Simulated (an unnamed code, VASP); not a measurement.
## Two plane-wave programs on NbVRe

```xyz
3
Lattice="0.0000 2.2324 6.5018 1.5459 0.0000 6.5018 1.5459 2.2324 0.0000" Properties=species:S:1:pos:R:3 pbc="T T T"
Nb    1.5459    2.2324   12.9898
V     1.5459    2.2324    4.2587
Re    1.5459    2.2324    8.7588
```

Alike in both runs: functional PBEsol; k mesh 16 × 16 × 16; occupations gaussian, width 0.1 eV; no spin polarisation.

The unnamed code relaxed the structure, and its values are those at the end. VASP's run is a single point on that final structure, the one shown.

|  | VASP | unnamed code |
| --- | --- | --- |
| version | VASP 6.6.1 | unnamed code |
| potentials or method | VASP PAW PBE potentials, release 64 (Nb_sv, V_sv, Re), cutoff 520 eV | scalar-relativistic, plane waves, PAW |
| valence electrons in the cell | 33 | 41 |

|  | VASP | unnamed code | unnamed code less VASP |
| --- | --- | --- | --- |
| gap on the k mesh at the Fermi level (eV) | none | none | - |
| pressure (GPa) | -0.1 | 0.0 | +0.11 |
| rms of the force components (eV/Å) | 0.007 | 0.000 | -0.0062 |

VASP's potentials were made for PBE, not for PBEsol. A gap of «none» marks a metal or a gap that the smearing closes. The functional is the same, so the differences come from potentials, cutoffs and numerics. VASP's potentials hold 33 valence electrons a cell and the unnamed code's 41, so a difference there can come from the potentials and not from the codes.

Spin-orbit coupling is off throughout.

Cost of the runs:

|  | unnamed code | VASP |
| --- | --- | --- |
| wall time | 164 s | not given |
| run on | 1 thread | 1 core |
| processor | not recorded | AMD EPYC 9R45 (Zen 5) |
| launch command | `dft run input.yaml --threads 1 --pin off --max-ram 1331MiB --backend cpu --events-out ev --progress --plain --runs-dir out` | `mpirun -np 1 vasp_std > vasp.out` |

Each run was timed once on a host shared with other jobs, which can slow it. The unnamed code's time covers its whole relaxation, of 6 steps. The unnamed code was a development build. These times show the scale of the cost.
